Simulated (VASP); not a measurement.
# CuI (F-43m) in VASP: settings compared

One crystal, CuI, is run at these levels: LDA, PBEsol, r2SCAN; tasks: single point.

Everything below comes from runs of VASP 6.6.1. Logs are shortened: lines on timing, memory, paths and dates and some standing lists are left out, and cuts for length are marked.

## 1. The crystal as given

The structure is cubic, space group F-43m (No. 216). The conventional cell has a = 6.032 Å, b = 6.032 Å, c = 6.032 Å, α = 90.00°, β = 90.00°, γ = 90.00°. Around Cu (site symmetry -43m) lie 4 I at 2.61 Å. I (site symmetry -43m) is surrounded by 4 Cu at 2.61 Å.

## 2. Single point, LDA

INCAR reads:

```
  ALGO = Normal
  EDIFF = 1E-6
  ENCUT = 520
  ISIF = 2
  ISMEAR = 0
  LASPH = True
  LCHARG = False
  LREAL = False
  LUSENCCL = False
  LWAVE = False
  NBANDS = 16
  NELM = 100
  PREC = Accurate
  SIGMA = 0.01
```

KPOINTS reads:

```
k-points
0
Gamma
  6 6 6
```

POSCAR reads:

```
CuI
1.0
    0.0000000000      3.0160000000      3.0160000000
    3.0160000000      0.0000000000      3.0160000000
    3.0160000000      3.0160000000      0.0000000000
Cu I
1 1
Direct
    0.2500000000      0.2500000000      0.2500000000
    0.0000000000      0.0000000000      0.0000000000
```

Potentials or basis: VASP PAW LDA potentials, release 64 (Cu, I).

On the command line:

```bash
> cat potpaw_LDA.64/Cu/POTCAR potpaw_LDA.64/I/POTCAR > POTCAR
> mpirun -np 1 vasp_std > vasp.out
```

OUTCAR:

```text
EDIFF = 1E-6
   ENCUT = 520
   ISIF = 2
   ISMEAR = 0
   LASPH = True
   LREAL = False
   NELM = 100
   PREC = Accurate

 ion  position               nearest neighbor table
   1  0.250  0.250  0.250-   2 2.61   2 2.61   2 2.61   2 2.61
   2  0.000  0.000  0.000-   1 2.61   1 2.61   1 2.61   1 2.61

  LATTYP: Found a face centered cubic cell.
 ALAT       =     6.0320000000

  Lattice vectors:

 A1 = (   0.0000000000,   3.0160000000,   3.0160000000)
 A2 = (   3.0160000000,   0.0000000000,   3.0160000000)
 A3 = (   3.0160000000,   3.0160000000,   0.0000000000)

Analysis of symmetry for initial positions (statically):
=====================================================================
 Subroutine PRICEL returns:
 Original cell was already a primitive cell.

 Routine SETGRP: Setting up the symmetry group for a
 face centered cubic supercell.

 Subroutine GETGRP returns: Found 24 space group operations
 (whereof 24 operations were pure point group operations)
 out of a pool of 48 trial point group operations.

The static configuration has the point symmetry T_d .

Analysis of symmetry for dynamics (positions and initial velocities):
=====================================================================
 Subroutine PRICEL returns:
 Original cell was already a primitive cell.

 Routine SETGRP: Setting up the symmetry group for a
 face centered cubic supercell.

 Subroutine GETGRP returns: Found 24 space group operations
 (whereof 24 operations were pure point group operations)
 out of a pool of 48 trial point group operations.

The dynamic configuration has the point symmetry T_d .

 Subroutine INISYM returns: Found 24 space group operations
 (whereof 24 operations are pure point group operations),
 and found     1 'primitive' translations

----------------------------------------------------------------------------------------

                                     Primitive cell

  volume of cell :      54.8686

  direct lattice vectors                    reciprocal lattice vectors
     0.000000000  3.016000000  3.016000000    -0.165782493  0.165782493  0.165782493
     3.016000000  0.000000000  3.016000000     0.165782493 -0.165782493  0.165782493
     3.016000000  3.016000000  0.000000000     0.165782493  0.165782493 -0.165782493

  length of vectors
     4.265268104  4.265268104  4.265268104     0.287143702  0.287143702  0.287143702

  position of ions in fractional coordinates (direct lattice)
     0.250000000  0.250000000  0.250000000
     0.000000000  0.000000000  0.000000000

  ion indices of the primitive-cell ions
   primitive index   ion index
                 1           1
                 2           2

----------------------------------------------------------------------------------------

 KPOINTS: k-points

Automatic generation of k-mesh.
 Grid dimensions read from file:
 generate k-points for:    6    6    6

 Generating k-lattice:

  Cartesian coordinates                     Fractional coordinates (reciprocal lattice)
    -0.027630416  0.027630416  0.027630416     0.166666667  0.000000000  0.000000000
     0.027630416 -0.027630416  0.027630416     0.000000000  0.166666667  0.000000000
     0.027630416  0.027630416 -0.027630416     0.000000000  0.000000000  0.166666667

  Length of vectors
     0.047857284  0.047857284  0.047857284

  Shift w.r.t. Gamma in fractional coordinates (k-lattice)
     0.000000000  0.000000000  0.000000000

 Subroutine IBZKPT returns following result:
 ===========================================

 Found     16 irreducible k-points:

 Following reciprocal coordinates:
            Coordinates               Weight
  0.000000  0.000000  0.000000      1.000000
  0.166667  0.000000  0.000000      8.000000
  0.333333  0.000000  0.000000      8.000000
  0.500000  0.000000  0.000000      4.000000
  0.166667  0.166667  0.000000      6.000000
  0.333333  0.166667  0.000000     24.000000
[... 8 lines left out ...]
 -0.333333  0.333333  0.166667     24.000000
 -0.333333  0.500000  0.166667     12.000000
   k-points           NKPTS =     16   k-points in BZ     NKDIM =     16   number of bands    NBANDS=     16
   number of dos      NEDOS =    301   number of ions     NIONS =      2
   total plane-waves  NPLWV =  32768
   dimension x,y,z NGX =    32 NGY =   32 NGZ =   32
   dimension x,y,z NGXF=    64 NGYF=   64 NGZF=   64
   ions per type =               1   1
   NGX,Y,Z   is equivalent  to a cutoff of  12.47, 12.47, 12.47 a.u.
   NGXF,Y,Z  is equivalent  to a cutoff of  24.95, 24.95, 24.95 a.u.
 SYSTEM =  unknown system
   PREC   = accura    normal or accurate (medium, high low for compatibility)
   ISTART =      0    job   : 0-new  1-cont  2-samecut
   ICHARG =      2    charge: 1-file 2-atom 10-const
   ISPIN  =      1    spin polarized calculation?
   LNONCOLLINEAR =      F non collinear calculations
   LSORBIT =      F    spin-orbit coupling
   LASPH  =      T    aspherical Exc in radial PAW
   ENCUT  =  520.0 eV  38.22 Ry    6.18 a.u.   7.93  7.93  7.93*2*pi/ulx,y,z
   NELM   =    100;   NELMIN=  2; NELMDL= -5     # of ELM steps
   EDIFF  = 0.1E-05   stopping-criterion for ELM
   LREAL  =      F    real-space projection
   EDIFFG = 0.1E-04   stopping-criterion for IOM
   NSW    =      0    number of steps for IOM
   IBRION =     -1    ionic relax: 0-MD 1-quasi-New 2-CG
   NFREE  =      0    steps in history (QN), initial steepest desc. (CG)
   ISIF   =      2    stress and relaxation
   ISYM   =      2    0-nonsym 1-usesym 2-fastsym
   POTIM  = 0.5000    time-step for ionic-motion
   TEBEG  =    0.0;   TEEND  =   0.0 temperature during run
   PSTRESS=    0.0 pullay stress
   NELECT =      18.0000    total number of electrons
   NUPDOWN=      -1.0000    fix difference up-down
   EMIN   =  10.00;   EMAX   =-10.00  energy-range for DOS
   EFERMI =   0.00;   METHOD = LEGACY
   ISMEAR =     0;   SIGMA  =   0.01  broadening in eV -4-tet -1-fermi 0-gaus
   EFERMI_NEDOS =   21; number of points for ismear=-14 and -15
   IALGO  =     38    algorithm
   IMIX   =      4    mixing-type and parameters
     AMIX     =   0.40;   BMIX     =  1.00
     AMIX_MAG =   1.60;   BMIX_MAG =  1.00
  volume/ion in A,a.u.               =      27.43       185.14
  Fermi-wavevector in a.u.,A,eV,Ry     =   1.129079  2.133650 17.344971  1.274819
  Thomas-Fermi vector in A             =   2.265771
   LORBIT       =      0    0 simple, 1 ext, 2 COOP (PROOUT), +10 PAW based schemes
   GGA     = CA    functional components
   LHFCALC =     F    Hartree Fock is set to
   AEXX    =    0.0000 exact exchange contribution
   IVDW    =     0    specifies the selected vdW correction
   LEPSILON=     F    determine dielectric tensor
   LRPA    =     F    only Hartree local field effects (RPA)
 non-spin polarized calculation
 Gauss-broadening in eV      SIGMA  =   0.01
  energy-cutoff  :      520.00
  volume of cell :       54.87
 maximum number of plane-waves:      1492
   NGX = 15   NGY = 15   NGZ = 15

 number of electron      18.0000017 magnetization

 Free energy of the ion-electron system (eV)
  ---------------------------------------------------
  ext. energy  EPLUGINS =         0.00000000
  ---------------------------------------------------
  free energy    TOTEN  =        -6.93725170 eV

  energy without entropy =       -6.93725170  energy(sigma->0) =       -6.93725170

 E-fermi :   4.3824     XC(G=0):  -9.3771

 val. band max:        4.3369138895   @ k =   0.0000   0.0000   0.0000
 cond. band min:       5.3735240214   @ k =   0.0000   0.0000   0.0000
 fundamental gap:      1.0366101319
 Fermi energy:         4.3824202581

 k-point     1 :       0.0000    0.0000    0.0000
  band No.  band energies     occupation
      1      -9.7271      2.00000
      2       0.6389      2.00000
      3       0.6389      2.00000
      4       0.6389      2.00000
      5       2.3532      2.00000
      6       2.3532      2.00000
[... 8 lines left out ...]
     15      14.0370      0.00000
     16      14.0370      0.00000

 k-point     2 :       0.1667    0.0000    0.0000
  band No.  band energies     occupation
      1      -9.5969      2.00000
      2       0.1390      2.00000
      3       0.6518      2.00000
      4       0.6518      2.00000
      5       2.3439      2.00000
      6       2.3439      2.00000
[... 8 lines left out ...]
     15      13.1130      0.00000
     16      13.3316      0.00000

 k-point     3 :       0.3333    0.0000    0.0000
  band No.  band energies     occupation
      1      -9.3099      2.00000
      2      -0.8408      2.00000
      3       0.6701      2.00000
      4       0.6701      2.00000
      5       2.3543      2.00000
      6       2.3543      2.00000
[... 8 lines left out ...]
     15      13.6006      0.00000
     16      13.6006      0.00000

 k-point     4 :       0.5000    0.0000    0.0000
  band No.  band energies     occupation
      1      -9.1501      2.00000
      2      -1.3174      2.00000
      3       0.6750      2.00000
      4       0.6750      2.00000
      5       2.3806      2.00000
      6       2.3806      2.00000
[... 8 lines left out ...]
     15      15.2937      0.00000
     16      15.2937      0.00000
[... 172 lines left out ...]
 k-point    14 :       0.5000    0.3333    0.1667
  band No.  band energies     occupation
      1      -9.1118      2.00000
      2      -0.8566      2.00000
      3       0.1770      2.00000
      4       0.6185      2.00000
      5       2.2902      2.00000
      6       2.3700      2.00000
[... 8 lines left out ...]
     15      15.2917      0.00000
     16      16.4888      0.00000

 k-point    15 :      -0.3333    0.3333    0.1667
  band No.  band energies     occupation
      1      -9.0026      2.00000
      2      -0.9025      2.00000
      3      -0.1264      2.00000
      4       0.5842      2.00000
      5       2.2578      2.00000
      6       2.3547      2.00000
[... 8 lines left out ...]
     15      15.4479      0.00000
     16      16.2380      0.00000

 k-point    16 :      -0.3333    0.5000    0.1667
  band No.  band energies     occupation
      1      -8.9515      2.00000
      2      -1.0030      2.00000
      3       0.0221      2.00000
      4       0.5011      2.00000
      5       2.3069      2.00000
      6       2.3095      2.00000
[... 8 lines left out ...]
     15      15.9905      0.00000
     16      16.3758      0.00000

------------------------ aborting loop because EDIFF is reached ----------------------------------------

  FORCE on cell =-STRESS in cart. coord.  units (eV):
  Direction    XX          YY          ZZ          XY          YZ          ZX
  --------------------------------------------------------------------------------------
  -------------------------------------------------------------------------------------
  Total       -1.2718187     -1.2718187     -1.2718187      0.0000000     -0.0000000     -0.0000000
  in kB      -37.1374231    -37.1374231    -37.1374231      0.0000000     -0.0000000     -0.0000000
  external PRESSURE =     -37.1374231 kB  Pullay stress =       0.0000000 kB

 VOLUME and BASIS-vectors are now :
 -----------------------------------------------------------------------------
  energy-cutoff  :      520.00
  volume of cell :       54.87
      direct lattice vectors                 reciprocal lattice vectors
     0.000000000  3.016000000  3.016000000    -0.165782493  0.165782493  0.165782493
     3.016000000  0.000000000  3.016000000     0.165782493 -0.165782493  0.165782493
     3.016000000  3.016000000  0.000000000     0.165782493  0.165782493 -0.165782493

 POSITION                                       TOTAL-FORCE (eV/Angst)
 -----------------------------------------------------------------------------------
      1.50800      1.50800      1.50800         0.000000     -0.000000     -0.000000
      0.00000      0.00000      0.00000        -0.000000      0.000000      0.000000
 -----------------------------------------------------------------------------------
    total drift:                               -0.000001     -0.000001     -0.000001

  FREE ENERGIE OF THE ION-ELECTRON SYSTEM (eV)
  ---------------------------------------------------
  free  energy   TOTEN  =        -6.9372516979 eV

  energy  without entropy=       -6.9372516979  energy(sigma->0) =       -6.93725170
```

It took 26 s on 1 × NVIDIA H100 80GB with 1 thread of AMD EPYC 7R13 (Zen 3), shared host; peak memory 1.2 GiB.

Results:

| Item | Value |
| --- | --- |
| Free energy | -6.9373 eV |
| Pressure | -3.7 GPa |
| Band gap on the k mesh | 1.04 eV, direct |

Levels at points of the mesh, in eV from the valence-band top:
```tsv
k point	band 6	band 7	band 8	band 9	band 10	band 11	band 12	band 13
(0.00, 0.00, 0.00)	-1.98	0.00	0.00	0.00	1.04	4.85	4.85	4.85
(0.50, 0.00, 0.00)	-1.96	-1.91	-0.75	-0.75	2.08	5.39	5.39	7.27
(0.50, 0.50, 0.00)	-1.92	-1.90	-1.60	-1.60	2.59	2.84	9.14	9.78
```

Caveat: spin-orbit coupling is left out, which moves the levels of the heavy elements.

## 3. Single point, PBEsol

INCAR reads:

```
  PREC = Accurate
  ENCUT = 520
  EDIFF = 1E-6
  ISMEAR = 0
  SIGMA = 0.01
  LREAL = F
  LASPH = T
  NELM = 60
  ALGO = Normal
  ISIF = 2
  LWAVE = F
  LCHARG = T
  GGA = PS
  LELF = T
  LVHAR = T
  NBANDS = 16
  LUSENCCL = F
```

KPOINTS reads:

```
regular mesh
0
Gamma
  6 6 6
```

POSCAR is that of step 2.

Potentials or basis: VASP PAW PBE potentials, release 64 (Cu, I).

On the command line:

```bash
> cat potpaw_PBE.64/Cu/POTCAR potpaw_PBE.64/I/POTCAR > POTCAR
> mpirun -np 1 vasp_std > vasp.out
```

It took 29 s on 1 × NVIDIA H100 80GB with 1 thread of AMD EPYC 7R13 (Zen 3), shared host; peak memory 1.2 GiB.

Results (log left out):

- Free energy: -6.3035 eV
- Pressure: -1.6 GPa
- Band gap on the k mesh: 1.07 eV, direct

Levels at points of the mesh, in eV from the valence-band top:
```tsv
k point	band 7	band 8	band 9	band 10	band 11	band 12
(0.00, 0.00, 0.00)	0.00	0.00	0.00	1.07	4.81	4.81
(0.50, 0.00, 0.00)	-1.87	-0.74	-0.74	2.09	5.35	5.35
(0.50, 0.50, 0.00)	-1.85	-1.57	-1.57	2.57	2.84	9.18
```

Caveat: the PAW data sets were made with another functional, which shifts forces and pressure a little; spin-orbit coupling is left out, which moves the levels of the heavy elements. PBEsol gaps usually lie below the measured ones, often by a third to a half.

## 4. Single point, r2SCAN

POSCAR is that of step 3.

INCAR.step1 reads:

```
PREC     = Accurate       # precision mode
ENCUT    = 520            # plane-wave cutoff, eV
ISMEAR   = 0              # smearing method
SIGMA    = 0.01           # smearing width, eV
LREAL    = False          # projectors in reciprocal space
LASPH    = True           # aspherical terms in the spheres
NELM     = 80             # most SCF steps
NBANDS   = 16             # bands
GGA      = PE             # functional
ALGO     = Normal         # electronic algorithm
EDIFF    = 1E-4           # SCF threshold, eV
LWAVE    = True           # write WAVECAR
LCHARG   = False          # write CHGCAR
LUSENCCL = False
```

INCAR.step2 reads:

```
PREC     = Accurate       # precision mode
ENCUT    = 520            # plane-wave cutoff, eV
EDIFF    = 1E-7           # SCF threshold, eV
ISMEAR   = 0              # smearing method
SIGMA    = 0.01           # smearing width, eV
LREAL    = False          # projectors in reciprocal space
LASPH    = True           # aspherical terms in the spheres
NELM     = 80             # most SCF steps
ALGO     = Normal         # electronic algorithm
ISIF     = 2              # what is computed and relaxed
LWAVE    = False          # write WAVECAR
LCHARG   = True           # write CHGCAR
METAGGA  = R2SCAN         # meta-GGA
LMIXTAU  = True         
LELF     = True           # ELF
LVHAR    = True         
NBANDS   = 16             # bands
ISTART   = 1            
LUSENCCL = False
```

KPOINTS reads:

```
Automatic mesh
0
Gamma
  6 6 6
```

On the command line:

```bash
> cat potpaw_PBE.64/Cu/POTCAR potpaw_PBE.64/I/POTCAR > POTCAR
> cp INCAR.step1 INCAR
> mpirun -np 1 vasp_std > vasp.out
> cp INCAR.step2 INCAR
> mpirun -np 1 vasp_std > vasp.out
```

Wall time 36 s (1 × NVIDIA H100 80GB with 1 thread of AMD EPYC 7R13 (Zen 3), shared host); peak memory 1.2 GiB.

It converged, with:

- Free energy: -35.7936 eV
- Pressure: -0.2 GPa
- Band gap on the k mesh: 1.66 eV, direct

Levels at points of the mesh, in eV from the valence-band top:
```csv
k point,band 6,band 7,band 8,band 9,band 10,band 11,band 12,band 13
"(0.00, 0.00, 0.00)",-1.90,0.00,0.00,0.00,1.66,5.23,5.23,5.23
"(0.50, 0.00, 0.00)",-1.87,-1.83,-0.74,-0.74,2.56,5.73,5.73,7.75
"(0.50, 0.50, 0.00)",-1.82,-1.81,-1.55,-1.55,2.91,3.17,9.91,10.49
```

Caveat: the PAW data sets were made with another functional, which shifts forces and pressure a little; spin-orbit coupling is left out, which moves the levels of the heavy elements.

## 5. Summary

| level | potentials or basis | gap on the mesh (eV) | pressure (GPa) |
| --- | --- | --- | --- |
| LDA | VASP PAW LDA potentials, release 64 (Cu, I) | 1.04 | -3.7 |
| PBEsol | VASP PAW PBE potentials, release 64 (Cu, I) | 1.07 | -1.6 |
| r2SCAN | VASP PAW PBE potentials, release 64 (Cu, I) | 1.66 | -0.2 |

Alike in all rows: task single point; no spin polarisation; cell as given; k mesh 6 × 6 × 6; cutoff (eV) 520; smearing gaussian 0.01 eV.

Caveats: spin-orbit coupling is left out, which moves the levels of the heavy elements; the PAW data sets were made with another functional, which shifts forces and pressure a little (some runs).

Total energies depend on the potentials used, so only differences within one code and one set of settings carry meaning.
